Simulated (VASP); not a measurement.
# MoS2 in VASP: a series of runs

The runs below take MoS2 through single point, with LDA.

All numbers are computed with VASP 6.6.1; they aren't measurements. Logs are shortened: lines on timing, memory, paths and dates and some standing lists are left out, and cuts for length are marked.

### 1 The cell of the first run

The cell holds a slab with vacuum, 6 atoms: a = 3.184 Å, b = 6.368 Å, c = 17.335 Å, α = 90.00°, β = 90.00°, γ = 120.00°.

### 2 Single point, LDA

INCAR reads:

```
SYSTEM = MoS2
PREC     = Accurate       ! precision mode
ENCUT    = 400            ! plane-wave cutoff, eV
EDIFF    = 1E-6           ! SCF threshold, eV
ISMEAR   = 1              ! smearing method
SIGMA    = 0.1            ! smearing width, eV
LREAL    = .FALSE.        ! projectors in reciprocal space
LASPH    = .TRUE.         ! aspherical terms in the spheres
NELM     = 120            ! most SCF steps
ALGO     = Normal         ! electronic algorithm
ISIF     = 2              ! what is computed and relaxed
LWAVE    = .FALSE.        ! write WAVECAR
LCHARG   = .TRUE.         ! write CHGCAR
LELF     = .TRUE.         ! ELF
LVHAR    = .TRUE.       
NBANDS   = 35             ! bands
GGA_COMPAT= .FALSE.
```

KPOINTS reads:

```
Automatic mesh
0
G
  3 3 1
  0 0 0
```

POSCAR reads:

```
MoS2
1.0
    3.1841260800      0.0000000000      0.0000000000
   -3.1841260800      5.5150681600      0.0000000000
    0.0000000000      0.0000000000     17.3345999500
Mo S
2 4
Direct
    0.0083499024      0.0057739994      0.0002927671
   -0.0064897995      0.4943732191      0.0001122033
    0.3310196881      0.3266304147      0.0880931204
    0.3310204879      0.3409509992      0.9096312603
    0.3436817798      0.8303569180      0.0913607470
    0.3220447191      0.8349546853      0.9097028513
```

Potentials or basis: VASP PAW LDA potentials, release 64 (Mo_sv, S).

On the command line:

```sh
$ cat potpaw_LDA.64/Mo_sv/POTCAR potpaw_LDA.64/S/POTCAR > POTCAR
$ mpirun -np 1 vasp_std > vasp.out
```

OUTCAR:

```text
SYSTEM = MoS2
   PREC = Accurate
   ENCUT = 400
   EDIFF = 1E-6
   ISMEAR = 1
   LREAL = .FALSE.
   LASPH = .TRUE.
   NELM = 120
   ISIF = 2

 ion  position               nearest neighbor table
   1  0.008  0.006  0.000-   3 2.33   6 2.39   5 2.42   4 2.43   6 2.46   5 2.46   2 3.12   2 3.14
                             2 3.23   2 3.24
   2  0.994  0.494  0.000-   4 2.37   3 2.38   3 2.40   4 2.41   5 2.44   6 2.45   1 3.12   1 3.14
                             1 3.23   1 3.24
   3  0.331  0.327  0.088-   1 2.33   2 2.38   2 2.40
   4  0.331  0.341  0.910-   2 2.37   2 2.41   1 2.43
   5  0.344  0.830  0.091-   1 2.42   2 2.44   1 2.46
   6  0.322  0.835  0.910-   1 2.39   2 2.45   1 2.46

  LATTYP: Found a simple orthorhombic cell.
 ALAT       =     3.1841260800
 B/A-ratio  =     1.7320508113
 C/A-ratio  =     5.4440683297

  Lattice vectors:

 A1 = (   3.1841260800,   0.0000000000,   0.0000000000)
 A2 = (   0.0000000000,   5.5150681600,   0.0000000000)
 A3 = (   0.0000000000,   0.0000000000,  17.3345999500)

Analysis of symmetry for initial positions (statically):
=====================================================================
 Subroutine PRICEL returns:
 Original cell was already a primitive cell.

 Routine SETGRP: Setting up the symmetry group for a
 simple orthorhombic supercell.

 Subroutine GETGRP returns: Found  1 space group operations
 (whereof  1 operations were pure point group operations)
 out of a pool of  8 trial point group operations.

The static configuration has the point symmetry C_1 .

Analysis of symmetry for dynamics (positions and initial velocities):
=====================================================================
 Subroutine PRICEL returns:
 Original cell was already a primitive cell.

 Routine SETGRP: Setting up the symmetry group for a
 simple orthorhombic supercell.

 Subroutine GETGRP returns: Found  1 space group operations
 (whereof  1 operations were pure point group operations)
 out of a pool of  8 trial point group operations.

The dynamic configuration has the point symmetry C_1 .

 Subroutine INISYM returns: Found  1 space group operations
 (whereof  1 operations are pure point group operations),
 and found     1 'primitive' translations

----------------------------------------------------------------------------------------

                                     Primitive cell

  volume of cell :     304.4072

  direct lattice vectors                    reciprocal lattice vectors
     3.184126080  0.000000000  0.000000000     0.314057916  0.181321422  0.000000000
    -3.184126080  5.515068160  0.000000000     0.000000000  0.181321422  0.000000000
     0.000000000  0.000000000 17.334599950     0.000000000  0.000000000  0.057688092

  length of vectors
     3.184126080  6.368252170 17.334599950     0.362642844  0.181321422  0.057688092

  position of ions in fractional coordinates (direct lattice)
     0.008349902  0.005773999  0.000292767
     0.993510200  0.494373219  0.000112203
     0.331019688  0.326630415  0.088093120
     0.331020488  0.340950999  0.909631260
     0.343681780  0.830356918  0.091360747
     0.322044719  0.834954685  0.909702851

  ion indices of the primitive-cell ions
   primitive index   ion index
                 1           1
                 2           2
                 3           3
                 4           4
                 5           5
                 6           6

----------------------------------------------------------------------------------------

 KPOINTS: Automatic mesh

Automatic generation of k-mesh.
 Grid dimensions read from file:
 generate k-points for:    3    3    1

 Generating k-lattice:

  Cartesian coordinates                     Fractional coordinates (reciprocal lattice)
     0.104685972  0.060440474  0.000000000     0.333333333 -0.000000000  0.000000000
     0.000000000  0.060440474  0.000000000     0.000000000  0.333333333  0.000000000
     0.000000000  0.000000000  0.057688092     0.000000000  0.000000000  1.000000000

  Length of vectors
     0.120880948  0.060440474  0.057688092

  Shift w.r.t. Gamma in fractional coordinates (k-lattice)
     0.000000000  0.000000000  0.000000000

 Subroutine IBZKPT returns following result:
 ===========================================

 Found      5 irreducible k-points:

 Following reciprocal coordinates:
            Coordinates               Weight
  0.000000  0.000000  0.000000      1.000000
  0.333333  0.000000  0.000000      2.000000
  0.333333  0.333333  0.000000      2.000000
  0.000000  0.333333  0.000000      2.000000
 -0.333333  0.333333  0.000000      2.000000
   k-points           NKPTS =      5   k-points in BZ     NKDIM =      5   number of bands    NBANDS=     35
   number of dos      NEDOS =    301   number of ions     NIONS =      6
   total plane-waves  NPLWV = 120960
   dimension x,y,z NGX =    24 NGY =   42 NGZ =  120
   dimension x,y,z NGXF=    48 NGYF=   84 NGZF=  240
   ions per type =               2   4
   NGX,Y,Z   is equivalent  to a cutoff of  12.53, 10.96, 11.51 a.u.
   NGXF,Y,Z  is equivalent  to a cutoff of  25.06, 21.93, 23.02 a.u.
 SYSTEM =  MoS2
   PREC   = accura    normal or accurate (medium, high low for compatibility)
   ISTART =      0    job   : 0-new  1-cont  2-samecut
   ICHARG =      2    charge: 1-file 2-atom 10-const
   ISPIN  =      1    spin polarized calculation?
   LNONCOLLINEAR =      F non collinear calculations
   LSORBIT =      F    spin-orbit coupling
   LASPH  =      T    aspherical Exc in radial PAW
   ENCUT  =  400.0 eV  29.40 Ry    5.42 a.u.   5.19 10.39 28.27*2*pi/ulx,y,z
   NELM   =    120;   NELMIN=  2; NELMDL= -5     # of ELM steps
   EDIFF  = 0.1E-05   stopping-criterion for ELM
   LREAL  =      F    real-space projection
   EDIFFG = 0.1E-04   stopping-criterion for IOM
   NSW    =      0    number of steps for IOM
   IBRION =     -1    ionic relax: 0-MD 1-quasi-New 2-CG
   NFREE  =      0    steps in history (QN), initial steepest desc. (CG)
   ISIF   =      2    stress and relaxation
   ISYM   =      2    0-nonsym 1-usesym 2-fastsym
   POTIM  = 0.5000    time-step for ionic-motion
   TEBEG  =    0.0;   TEEND  =   0.0 temperature during run
   PSTRESS=    0.0 pullay stress
   NELECT =      52.0000    total number of electrons
   NUPDOWN=      -1.0000    fix difference up-down
   EMIN   =  10.00;   EMAX   =-10.00  energy-range for DOS
   EFERMI =   0.00;   METHOD = LEGACY
   ISMEAR =     1;   SIGMA  =   0.10  broadening in eV -4-tet -1-fermi 0-gaus
   EFERMI_NEDOS =   21; number of points for ismear=-14 and -15
   IALGO  =     38    algorithm
   IMIX   =      4    mixing-type and parameters
     AMIX     =   0.40;   BMIX     =  1.00
     AMIX_MAG =   1.60;   BMIX_MAG =  1.00
  volume/ion in A,a.u.               =      50.73       342.37
  Fermi-wavevector in a.u.,A,eV,Ry     =   0.908359  1.716550 11.226391  0.825116
  Thomas-Fermi vector in A             =   2.032276
   LORBIT       =      0    0 simple, 1 ext, 2 COOP (PROOUT), +10 PAW based schemes
   GGA     = CA    functional components
   LHFCALC =     F    Hartree Fock is set to
   AEXX    =    0.0000 exact exchange contribution
   IVDW    =     0    specifies the selected vdW correction
   LEPSILON=     F    determine dielectric tensor
   LRPA    =     F    only Hartree local field effects (RPA)
 non-spin polarized calculation
 Methfessel and Paxton  Order N= 1 SIGMA  =   0.10
  energy-cutoff  :      400.00
  volume of cell :      304.41
 maximum number of plane-waves:      5540
 NGX is ok and might be reduce to    24
   NGX = 11   NGY = 21   NGZ = 57

 number of electron      51.9999995 magnetization

 Free energy of the ion-electron system (eV)
  ---------------------------------------------------
  ext. energy  EPLUGINS =         0.00000000
  ---------------------------------------------------
  free energy    TOTEN  =       -48.55973020 eV

  energy without entropy =      -48.56169032  energy(sigma->0) =      -48.56038358

 E-fermi :  -1.5396     XC(G=0):  -4.5084

 val. band max:       -1.6199128227   @ k =  -0.3333   0.3333   0.0000
 cond. band min:      -0.0683354378   @ k =  -0.3333   0.3333   0.0000
 fundamental gap:      1.5515773849
 Fermi energy:        -1.5396010415

 k-point     1 :       0.0000    0.0000    0.0000
  band No.  band energies     occupation
      1     -62.1105      2.00000
      2     -62.0598      2.00000
      3     -36.6305      2.00000
      4     -36.4754      2.00000
      5     -36.3955      2.00000
      6     -36.2891      2.00000
[... 27 lines left out ...]
     34       2.7010      0.00000
     35       3.8630      0.00000

 k-point     2 :       0.3333    0.0000    0.0000
  band No.  band energies     occupation
      1     -62.0877      2.00000
      2     -62.0539      2.00000
      3     -36.5688      2.00000
      4     -36.4899      2.00000
      5     -36.4239      2.00000
      6     -36.3907      2.00000
[... 27 lines left out ...]
     34       2.8284      0.00000
     35       5.3201      0.00000

 k-point     3 :       0.3333    0.3333    0.0000
  band No.  band energies     occupation
      1     -62.0877      2.00000
      2     -62.0539      2.00000
      3     -36.5665      2.00000
      4     -36.4919      2.00000
      5     -36.4240      2.00000
      6     -36.3910      2.00000
[... 27 lines left out ...]
     34       2.7711      0.00000
     35       5.3053      0.00000

 k-point     4 :       0.0000    0.3333    0.0000
  band No.  band energies     occupation
      1     -62.1043      2.00000
      2     -62.0661      2.00000
      3     -36.5445      2.00000
      4     -36.4579      2.00000
      5     -36.4126      2.00000
      6     -36.3306      2.00000
[... 27 lines left out ...]
     34       2.4878      0.00000
     35       4.5053      0.00000

 k-point     5 :      -0.3333    0.3333    0.0000
  band No.  band energies     occupation
      1     -62.0896      2.00000
      2     -62.0519      2.00000
      3     -36.5346      2.00000
      4     -36.4557      2.00000
      5     -36.4304      2.00000
      6     -36.4114      2.00000
[... 27 lines left out ...]
     34       3.2295      0.00000
     35       5.4655      0.00000

------------------------ aborting loop because EDIFF is reached ----------------------------------------

  FORCE on cell =-STRESS in cart. coord.  units (eV):
  Direction    XX          YY          ZZ          XY          YZ          ZX
  --------------------------------------------------------------------------------------
  -------------------------------------------------------------------------------------
  Total       -4.1043606     -5.3835734     -3.6342658     -0.0570680      1.5247618     -1.8316800
  in kB      -21.6023566    -28.3351984    -19.1281208     -0.3003643      8.0252323     -9.6406255
  external PRESSURE =     -23.0218919 kB  Pullay stress =       0.0000000 kB

 VOLUME and BASIS-vectors are now :
 -----------------------------------------------------------------------------
  energy-cutoff  :      400.00
  volume of cell :      304.41
      direct lattice vectors                 reciprocal lattice vectors
     3.184126080  0.000000000  0.000000000     0.314057916  0.181321422  0.000000000
    -3.184126080  5.515068160  0.000000000     0.000000000  0.181321422  0.000000000
     0.000000000  0.000000000 17.334599950     0.000000000  0.000000000  0.057688092

 POSITION                                       TOTAL-FORCE (eV/Angst)
 -----------------------------------------------------------------------------------
      0.00820      0.03184      0.00508        -0.224524     -1.225109     -0.419917
      1.58932      2.72650      0.00194        -0.080655      0.798119     -0.137826
      0.01398      1.80139      1.52706        -0.131117      0.505764      0.184609
     -0.03162      1.88037     15.76809         0.291780     -0.367806      0.466983
     -1.54964      4.57947      1.58370        -0.300636      0.201153     -0.996469
     -1.63317      4.60483     15.76934         0.445152      0.087879      0.902620
 -----------------------------------------------------------------------------------
    total drift:                                0.000131      0.000091      0.000593

  FREE ENERGIE OF THE ION-ELECTRON SYSTEM (eV)
  ---------------------------------------------------
  free  energy   TOTEN  =       -48.5597302030 eV

  energy  without entropy=      -48.5616903237  energy(sigma->0) =      -48.56038358
```

Wall time 1.9 min (1 thread of Intel Xeon 8259CL, shared host); peak memory 0.27 GiB.

What came out:

```yaml
Free_energy: -48.5597 eV
Largest_force: 1.314 eV/Å
Band_gap_on_the_k_mesh: 1.55 eV
```

Forces on the atoms (eV/Å):
```
Mo  -0.225 -1.225 -0.420
Mo  -0.081  0.798 -0.138
S   -0.131  0.506  0.185
S    0.292 -0.368  0.467
S   -0.301  0.201 -0.996
S    0.445  0.088  0.903
```

Levels at points of the mesh, in eV from the valence-band top:
| k point | band 22 | band 23 | band 24 | band 25 | band 26 | band 27 | band 28 | band 29 | band 30 | band 31 |
| --- | --- | --- | --- | --- | --- | --- | --- | --- | --- | --- |
| (0.00, 0.00, 0.00) | -1.53 | -1.46 | -0.96 | -0.63 | -0.01 | 2.24 | 2.63 | 2.67 | 2.76 | 3.00 |

Caveat: the k points lie up to 0.66 Å⁻¹ apart; there is no dipole correction, which matters where the two faces differ.

### 3 Single point, LDA

INCAR reads:

```
SYSTEM = MoS2
PREC = Accurate ; ENCUT = 400
EDIFF = 1E-6 ; ISMEAR = 1
SIGMA = 0.1 ; LREAL = .False.
LASPH = .True. ; NELM = 120
ALGO = Normal ; ISIF = 2
LWAVE = .False. ; LCHARG = .False.
GGA = CA ; NBANDS = 35
GGA_COMPAT = .False.
```

KPOINTS reads:

```
regular mesh
0
Gamma
  3 3 1
  0 0 0
```

POSCAR reads:

```
MoS2
1.0
    3.1841260800      0.0000000000      0.0000000000
   -3.1841260800      5.5150681600      0.0000000000
    0.0000000000      0.0000000000     17.3345999500
Mo S
2 4
Direct
    0.0112824055      0.0074546676      0.0001563347
   -0.0107341568      0.4914381693      0.0000946662
    0.3314166694      0.3250306158      0.0871867251
    0.3301256762      0.3448031728      0.9102951926
    0.3506530266      0.8294352612      0.0900215179
    0.3194968086      0.8373776835      0.9117452982
```

Potentials or basis: VASP PAW LDA potentials, release 64 (Mo_sv, S).

On the command line:

```sh
$ cat potpaw_LDA.64/Mo_sv/POTCAR potpaw_LDA.64/S/POTCAR > POTCAR
$ mpirun -np 1 vasp_std > vasp.out
```

Run time: 2.1 min. Hardware: 1 thread of Intel Xeon 8259CL, shared host; peak memory 0.27 GiB.

The run converged. Its results:

```yaml
Free_energy: -48.5287 eV
Largest_force: 1.440 eV/Å
Band_gap_on_the_k_mesh: 1.41 eV
```

Forces in eV/Å, atoms in the order of the input:
```
Mo  -0.316 -1.361 -0.349
Mo  -0.058  1.267 -0.022
S   -0.234  0.585  0.592
S    0.435 -0.622  0.094
S   -0.506  0.205 -0.677
S    0.679 -0.074  0.362
```

Levels at points of the mesh, in eV from the valence-band top:
```
           k point  band 22  band 23  band 24  band 25  band 26  band 27  band 28  band 29  band 30  band 31
(0.00, 0.00, 0.00)    -1.68    -1.57    -1.08    -0.65     0.00     2.18     2.54     2.59     2.72     3.00
```

Caveat: the k points lie up to 0.66 Å⁻¹ apart; there is no dipole correction, which matters where the two faces differ.
